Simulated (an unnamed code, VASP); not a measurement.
**B2O3 in two plane-wave programs**

Aim: how closely do two programs agree when they are given the same cell, functional and k mesh? The cell is taken from a series of runs on this material, whose earlier steps may have relaxed, scaled, displaced or heated it; both programs get it as it stands.

Calculated with the unnamed code; plane waves, with VASP 6.6.1 beside it; HSE06.

**1. Set-up**

Symmetry: P3_121, No. 152, trigonal system. The conventional cell has a = 4.336 Å, b = 4.336 Å, c = 8.340 Å, α = 90.00°, β = 90.00°, γ = 120.00°. B has 3 O at 1.36 to 1.38 Å nearest. Nearest to O lie 2 B at 1.37 to 1.38 Å. O has 2 B at 1.36 Å nearest. Farther neighbours and most contacts between anions are not listed.

**2. The unnamed code: single point, HSE06**

The unnamed code runs on its PAW soft_1 files.

A single point takes one fixed geometry, so differences don't come from the geometry; what else differs is listed under the comparison.

The input, input.yaml:

```yaml
crystal:
  lattice:
    - [4.3358, 0.0, 0.0]
    - [-2.1679, 3.7549129457, 0.0]
    - [0.0, 0.0, 8.3397]
  atoms:
    - { symbol: B, position: [0.3954, 0.2299, 0.2244] }
    - { symbol: B, position: [0.7701, 0.1655, 0.5577333333] }
    - { symbol: B, position: [0.8345, 0.6046, 0.8910666667] }
    - { symbol: B, position: [0.2299, 0.3954, 0.7756] }
    - { symbol: B, position: [0.1655, 0.7701, 0.4422666667] }
    - { symbol: B, position: [0.6046, 0.8345, 0.1089333333] }
    - { symbol: O, position: [0.6009, 0.1477, 0.1282] }
    - { symbol: O, position: [0.8523, 0.4532, 0.4615333333] }
    - { symbol: O, position: [0.5468, 0.3991, 0.7948666667] }
    - { symbol: O, position: [0.1477, 0.6009, 0.8718] }
    - { symbol: O, position: [0.4532, 0.8523, 0.5384666667] }
    - { symbol: O, position: [0.3991, 0.5468, 0.2051333333] }
    - { symbol: O, position: [0.1607, 0.0, 0.3333333333] }
    - { symbol: O, position: [0.0, 0.1607, 0.6666666667] }
    - { symbol: O, position: [0.8393, 0.8393, 0.0] }
kpoints:
  mp_grid: { grid: [6, 6, 2] }
  band_path:
    path:
      - [0.0, 0.0, 0.0]
      - [0.5, 0.0, 0.0]
      - [0.33333333, 0.33333333, 0.0]
      - [0.0, 0.0, 0.5]
      - [0.5, 0.0, 0.5]
      - [0.33333333, 0.33333333, 0.5]
      - [0.233333331, 0.233333331, 0.5]
      - [0.0, 0.0, 0.45]
    npoints: 1
hamiltonian:
  xc: hse06
  pseudopotentials: { kind: paw, paw: { folder: soft_1 } }
scf:
  occupations: { method: fixed }
  n_extra_bands: 9
output:
  eigenvalues: true
```

Command:

```
dft run input.yaml --threads 3 --pin off --max-ram 92160MiB --backend cuda --events-out ev --progress --plain --runs-dir out --devices 1 --max-vram 13GiB
```

Numbers of over 12 decimals in the logs are rounded to 6 here.

The log of the run:

```text
scf.n_extra_bands = 9 over 36 filled bands (N_el = 72.0): the run solves 45 bands
GPUs: using 1 of 1 available (devices: 1).
Engine: dft, x86_64-unknown-linux-gnu
Pseudopotentials: kind: paw
Pseudopotential: B, paw, valence charge 3, recommended cutoff 420 eV (normal), soft_1/B.paw
Pseudopotential: O, paw, valence charge 6, recommended cutoff 420 eV (normal), soft_1/O.paw
Functional definition: HSE06
  parameter a = 0.25
  parameter omega = 0.11/bohr
  exchange = pbe_x - a*pbe_x_sr(omega) + a*exact_x_sr(omega)
  correlation = pbe_c
davidson cushion auto → on  (no smearing: the cushion is to keep the highest requested band from converging to the state above it; pin scf.eigensolver.cushion to override)
device memory: the entry about to start is reckoned to put 2.2 GiB on a device that reports 55.1 GiB free (of which the cap on the GPU budget leaves the run 13.0 GiB)
GPU FFT provider: cuFFT
GPU libraries: cuBLAS 13.8.2, cuFFT 12.4.0, cuSOLVER 12.3.4
Crystal: 15 atoms, lattice volume = 135.775 Å³
Basis set: ecut = 420 eV, 2685 PW (Γ)
Bands: 45, of which v1, the nominal top of the filled ones, is band 36 counted from 1 (35 counted from 0)
Symmetry: 6 space group operations
Space group: P3121 (ITA 152), of the structure as read, at distance tolerance 5.1e-5 Å
k-points: 14 of 72 (time reversal used)
Non-local potential: B, projectors of the file, l = 0: 2, l = 1: 2, l = 2: 1
Non-local potential: O, projectors of the file, l = 0: 2, l = 1: 2, l = 2: 1
PAW form: soft (Blöchl's): semilocal exchange-correlation on the pseudo side does not see the compensation charge
PAW frozen core: B, regenerated for the run's functional, and the local potential with it (the file was generated under x = pbe(κ = 0.804, μ = 0.219515), c = pbe(β = 0.066725))
PAW frozen core: O, regenerated for the run's functional, and the local potential with it (the file was generated under x = pbe(κ = 0.804, μ = 0.219515), c = pbe(β = 0.066725))
PAW one-centre angular grid: B, 110 points (default); XC on 64 Gauss nodes
PAW one-centre angular grid: O, 110 points (default); XC on 96 Gauss nodes
Initial density: superposition of atomic densities (chi_scale 0.1, normalization cell, long waves kept (reshape's long-wave potential 0.01 eV rms))
Initial wavefunctions: pseudopotential atomic-orbital guess
GPU buffer pool allocated for 54000 grid points (all kernels)
GPU transforms: local potential and band sums: pruned to the plane-wave sphere, on 30×30×60
Functional: x = pbe(κ = 0.804, μ = 0.219515), c = pbe(β = 0.066725), warm-up for x = pbe(κ = 0.804, μ = 0.219515) + 0.25 (exact − pbe) at short range (hse, ω = 0.207870 Å⁻¹), c = pbe(β = 0.066725); HSE06 as pw.x's `hse` composes it (authors' and Libxc's form: `xc: wpbeh`)
SCF iter   1: F=—  HF=-6061.468776 eV  |F-HF|=—  |Δ(HF+E_count)|=         —  Δρ=1.37e-1  dr2=2.05e1  ethr=1.00e-1  ⟨swp⟩=4.0  Hψ=2273  notcnv=0
preconditioner: auto → none  [insulator: Δε(μ)=7.678 eV  Ē_g=17.299 eV  n_scr=36 (ndim 8)  ℏωp=27.0 eV  f_vac=0.000]
SCF iter   2: F=—  HF=-6056.151837 eV  |F-HF|=—  |Δ(HF+E_count)|=    5.32e0  Δρ=6.24e-2  dr2=2.26e0  ethr=2.84e-2  ⟨swp⟩=3.0  Hψ=1825  notcnv=0
SCF iter   3: F=—  HF=-6055.630255 eV  |F-HF|=—  |Δ(HF+E_count)|=   5.22e-1  Δρ=2.24e-2  dr2=3.15e-1  ethr=3.14e-3  ⟨swp⟩=3.0  Hψ=1594  notcnv=0
iter 4 solved again at ethr=2.17e-5 eV; its pass at ethr=4.37e-4 eV (dr2=1.57e-2 eV) is discarded
SCF iter   4: F=—  HF=-6055.670192 eV  |F-HF|=—  |Δ(HF+E_count)|=   3.99e-2  Δρ=4.55e-3  dr2=1.80e-2  ethr=2.17e-5  ⟨swp⟩=3.9  Hψ=3243  notcnv=0
eigensolver tolerance schedule calibrated: the retry pair's looser diagonalisation under-reported the residual by θ = 0.13 (0.10/decade); ethr = c·dr2/N_el runs at the constant in force after the calibration composes with the one it found (an armed cap, an earlier calibration), c = 9.7e-2
SCF iter   5: F=-6055.671459 eV  HF=-6055.672148 eV  |F-HF|=6.89e-4  |Δ(HF+E_count)|=   1.96e-3  Δρ=1.14e-3  dr2=1.11e-3  ethr=2.17e-5  ⟨swp⟩=3.0  Hψ=1569  notcnv=0
SCF 1 stopped early in 5 iterations: F = -6055.671459 eV  dr2 = 1.11e-3
  greatest PAW one-centre occupation: 0.863 electrons in one spin orbital (limit 2), on the O atom at site 14 (counted from 0), in its partial waves of l = 0
device memory: the entry about to start is reckoned to put 3.0 GiB on a device that reports 54.2 GiB free (of which the cap on the GPU budget leaves the run 13.0 GiB)
GPU FFT provider: cuFFT
GPU libraries: cuBLAS 13.8.2, cuFFT 12.4.0, cuSOLVER 12.3.4
Initial density: handed on by an earlier stage of this run
Initial wavefunctions: those handed on with the density
GPU buffer pool allocated for 54000 grid points (all kernels)
GPU transforms: local potential and band sums: pruned to the plane-wave sphere, on 30×30×60
Functional: x = pbe(κ = 0.804, μ = 0.219515) + 0.25 (exact − pbe) at short range (hse, ω = 0.207870 Å⁻¹), c = pbe(β = 0.066725); HSE06 as pw.x's `hse` composes it (authors' and Libxc's form: `xc: wpbeh`)
Exchange kernel: α = 0.2500, screened, ω = 0.2079 Å⁻¹, Wigner–Seitz truncation, v(0) = 1043.9412 eV·Å³, q-mesh 6×6×2, nearest image of the exchange supercell L = 16.68 Å, pair-density grid 24×24×45, without the augmentation charges, whose exchange is taken in its separable form by FFT convolution over the k-point mesh (sized by the pseudopotential files, 27×27×60 at the most), smooth part of the exact exchange by density-matrix convolution in up to 2.89 GiB of GPU memory as planned if the GPU has room (build and FFT work areas not counted)
Frozen-core exchange: fock
SCF iter   1: F=—  HF=-6055.338131 eV  |F-HF|=—  |Δ(HF+E_count)|=         —  Δρ=9.35e-3  dr2=8.45e-2  ethr=1.55e-5  ⟨swp⟩=7.2  Hψ=3100  notcnv=0
preconditioner: auto → none  [insulator: Δε(μ)=8.575 eV  Ē_g=18.999 eV  n_scr=36 (ndim 8)  ℏωp=27.0 eV  f_vac=0.037]
SCF iter   2: F=—  HF=-6055.313368 eV  |F-HF|=—  |Δ(HF+E_count)|=   2.48e-2  Δρ=4.07e-3  dr2=1.55e-2  ethr=1.55e-5  ⟨swp⟩=4.1  Hψ=2270  notcnv=0
SCF iter   3: F=—  HF=-6055.337455 eV  |F-HF|=—  |Δ(HF+E_count)|=   2.41e-2  Δρ=1.84e-3  dr2=3.89e-3  ethr=1.55e-5  ⟨swp⟩=4.0  Hψ=1996  notcnv=0
SCF iter   4: F=—  HF=-6055.336139 eV  |F-HF|=—  |Δ(HF+E_count)|=   1.32e-3  Δρ=8.00e-4  dr2=9.06e-4  ethr=4.96e-6  ⟨swp⟩=3.0  Hψ=1467  notcnv=0
SCF iter   5: F=—  HF=-6055.335924 eV  |F-HF|=—  |Δ(HF+E_count)|=   2.15e-4  Δρ=2.82e-4  dr2=2.50e-4  ethr=9.33e-7  ⟨swp⟩=3.1  Hψ=1634  notcnv=0
SCF iter   6: F=—  HF=-6055.336966 eV  |F-HF|=—  |Δ(HF+E_count)|=   1.04e-3  Δρ=4.58e-4  dr2=2.36e-4  ethr=1.00e-7  ⟨swp⟩=4.6  Hψ=2210  notcnv=0
SCF iter   7: F=-6055.336886 eV  HF=-6055.336887 eV  |F-HF|=8.81e-7  |Δ(HF+E_count)|=   7.96e-5  Δρ=3.54e-5  dr2=9.57e-6  ethr=1.00e-7  ⟨swp⟩=4.0  Hψ=2129  notcnv=0
SCF 2 stopped early in 7 iterations: F = -6055.336886 eV  dr2 = 9.57e-6
  greatest PAW one-centre occupation: 0.867 electrons in one spin orbital (limit 2), on the O atom at site 14 (counted from 0), in its partial waves of l = 0
hybrid outer 1: dexx = +3.247e-2 eV, tail = 5.09e-5 eV
GPU FFT provider: cuFFT
GPU libraries: cuBLAS 13.8.2, cuFFT 12.4.0, cuSOLVER 12.3.4
GPU buffer pool allocated for 54000 grid points (all kernels)
GPU transforms: local potential and band sums: pruned to the plane-wave sphere, on 30×30×60
Exchange kernel: α = 0.2500, screened, ω = 0.2079 Å⁻¹, Wigner–Seitz truncation, v(0) = 1043.9412 eV·Å³, q-mesh 6×6×2, nearest image of the exchange supercell L = 16.68 Å, pair-density grid 24×24×45, without the augmentation charges, whose exchange is taken in its separable form by FFT convolution over the k-point mesh (sized by the pseudopotential files, 27×27×60 at the most), smooth part of the exact exchange by density-matrix convolution in up to 2.89 GiB of GPU memory as planned if the GPU has room (build and FFT work areas not counted)
Frozen-core exchange: fock
SCF iter   1: F=—  HF=-6055.337331 eV  |F-HF|=—  |Δ(HF+E_count)|=         —  Δρ=5.14e-5  dr2=1.09e-6  ethr=3.53e-7  ⟨swp⟩=3.4  Hψ=1453  notcnv=0
preconditioner: auto → none  [insulator: Δε(μ)=8.525 eV  Ē_g=18.975 eV  n_scr=36 (ndim 8)  ℏωp=27.0 eV  f_vac=0.043]
SCF iter   2: F=—  HF=-6055.337333 eV  |F-HF|=—  |Δ(HF+E_count)|=   1.79e-6  Δρ=3.10e-5  dr2=7.24e-7  ethr=1.38e-9  ⟨swp⟩=5.2  Hψ=2524  notcnv=0  defer=1
iter 3 solved again at ethr=3.58e-11 eV; its pass at ethr=9.62e-10 eV (dr2=2.57e-8 eV) is discarded
SCF iter   3: F=-6055.337333 eV  HF=-6055.337333 eV  |F-HF|=1.63e-8  |Δ(HF+E_count)|=   1.53e-7  Δρ=7.80e-6  dr2=3.00e-8  ethr=3.58e-11  ⟨swp⟩=3.4  Hψ=3303  notcnv=0
eigensolver tolerance schedule: the retry pair's looser diagonalisation over-reported the residual by 0.12 of it (diagonalisation noise at 0.13 of the residual, at the tolerance the schedule requests for it); recorded, not acted on — ethr = c·dr2/N_el stays at c = 1.0e-1
SCF 3 converged in 3 iterations: F = -6055.337333 eV  dr2 = 3.00e-8
hybrid outer 2: dexx = +6.931e-7 eV, tail = 7.78e-8 eV, Δε = 1.70e-3 eV (about 7.62e-5 eV left of the loop's levels)
device memory: the entry about to start is reckoned to put 0.9 GiB on a device that reports 53.4 GiB free (of which the cap on the GPU budget leaves the run 13.0 GiB)
NSCF: frozen V_eff on 8 k-points
hybrid SCF converged: 2 outer / 10 inner (+5 warm-up), last move |dexx| = 6.93e-7 eV, tail = 7.78e-8 eV
Stability not checked: this state was not tested for a lower state beside it, because the functional holds exact exchange (a hybrid, or Hartree-Fock), whose exchange loop this test does not read (fock_operator; see scf.lower_state_search)
Free energy (F): -6055.337333 eV
Frozen-core exchange: fock
Harris-Foulkes:  -6055.337333 eV  (|F-HF|=1.63e-8)
Internal energy: -6055.337333 eV  (E = F + TS)
E sigma→0 (E₀):  -6055.337333 eV
Fermi energy:    1.307340 eV
--- Per-component energies (eV) ---
  E_band       = -450.077314
  E_kinetic    = 1838.258206
  E_local      = -4040.447937  (includes V_loc(G=0)·N_el)
  E_nonlocal   = 515.009560
  E_hartree    = 1420.856453
  E_xc         = -672.468892
  E_vxc        = -834.233761  (∫ρ·V_xc dr)
  E_exx        = -210.625166  (= α·E_x^exact, valence–valence)
  E_paw        = -1897.241262  (= ΣΔE_a)
  E_vpaw       = -349.131339  (= ΣTr[D̂ρ^β])
  E_aug_tail   = 0.007156  (compensation charges beyond the density's cutoff)
  E_ewald      = -3008.370174
  E_core_change = -0.315277  (= ΣΔE_core)
  E_smearing   = -0.000000  (= −TS)
  E_closure    = 0.000000  (closes the sum)
  Σ components = -6055.337333   (vs F -6055.337333, Δ=9.09e-13)
--- Band table (eV; the first three rows and the last of 14) ---
  k-point 0: bands = [... 32 lower, 0.8162, 0.8162, 0.9770, 1.1057, 9.9301, 10.2007, 10.2007, 10.7913, ... 5 higher]
  k-point 1: bands = [... 32 lower, 0.8169, 0.8169, 1.0759, 1.0759, 9.8323, 9.8323, 10.6837, 11.7852, ... 5 higher]
  k-point 2: bands = [... 32 lower, 0.6983, 0.7799, 1.0655, 1.1846, 10.0287, 10.4039, 10.5507, 11.2895, ... 5 higher]
  k-point 13: bands = [... 32 lower, 0.9095, 0.9632, 1.2246, 1.2246, 10.5911, 11.6223, 11.6223, 12.7752, ... 5 higher]
```

The job ended after 50 s (1 × NVIDIA H100 80GB HBM3 (shared by up to 6 runs) with 3 threads of AMD EPYC 7R13 (Zen 3), shared host; peak memory 1.7 GiB).

(Continued in part 2 of 2.)

[Lines on the potential files, build, host, timing and source positions are cut from VASP's logs without a mark.]

[Logs are printed without paths, hosts, clocks, repeated set-up lines and the standing remarks that a program may print on its own settings, such as how far it seeks lower states.]

[Hosts, paths, dates, database ids (printed as entryN), source tags and the programs' standing remarks are cut or masked in the printed files.]

[VASP runs that did not converge can be left out without a line of their own.]
